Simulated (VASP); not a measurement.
# O2S: single point with PBE+D3(BJ)

O2S, in a box:

```
O S
1.0
     6.46009    0.00000    0.00000
     0.00000    6.77887    0.00000
     0.00000    0.00000   24.01678
O S
2 1
Direct
  0.03344 0.90885 0.61513
  0.76991 0.69898 0.66113
  0.98683 0.71158 0.64530
```

* Program: VASP 6.6.1
* Task: single point
* Functional: PBE
* Dispersion: D3(BJ)
* Potentials or basis: VASP PAW PBE potentials, release 64 (O, S)
* Cutoff: 520 eV
* k mesh: 3 × 2 × 1
* Occupations: gaussian, width 0.05 eV
* Spin: no spin polarisation
* Dipole correction: yes
* Further INCAR settings: ALGO = Normal; EDIFF = 1e-06; NBANDS = 16

| Quantity | Value |
| --- | --- |
| Largest force | 4.800 eV/Å |
| Gap between the frontier levels | 3.02 eV (least direct gap 3.03 eV) |
| Dispersion energy per atom | -0.015 eV |

Forces on the atoms (eV/Å):
```
O   -0.035 -3.587  1.777
O    0.251 -0.730  0.310
S   -0.217  4.317 -2.087
```

Levels at points of the mesh, in eV from the valence-band top:
| k point | band 7 | band 8 | band 9 | band 10 | band 11 | band 12 |
| --- | --- | --- | --- | --- | --- | --- |
| (0.00, 0.00, 0.00) | -0.89 | -0.35 | -0.01 | 3.02 | 7.06 | 7.41 |
| (0.00, 0.50, 0.00) | -0.88 | -0.34 | 0.00 | 3.03 | 7.06 | 7.57 |

Wall time 3.5 min on 1 thread of Intel Xeon 8481C (shared host), peak memory 0.82 GiB.

Caveat: the k points lie up to 0.46 Å⁻¹ apart.
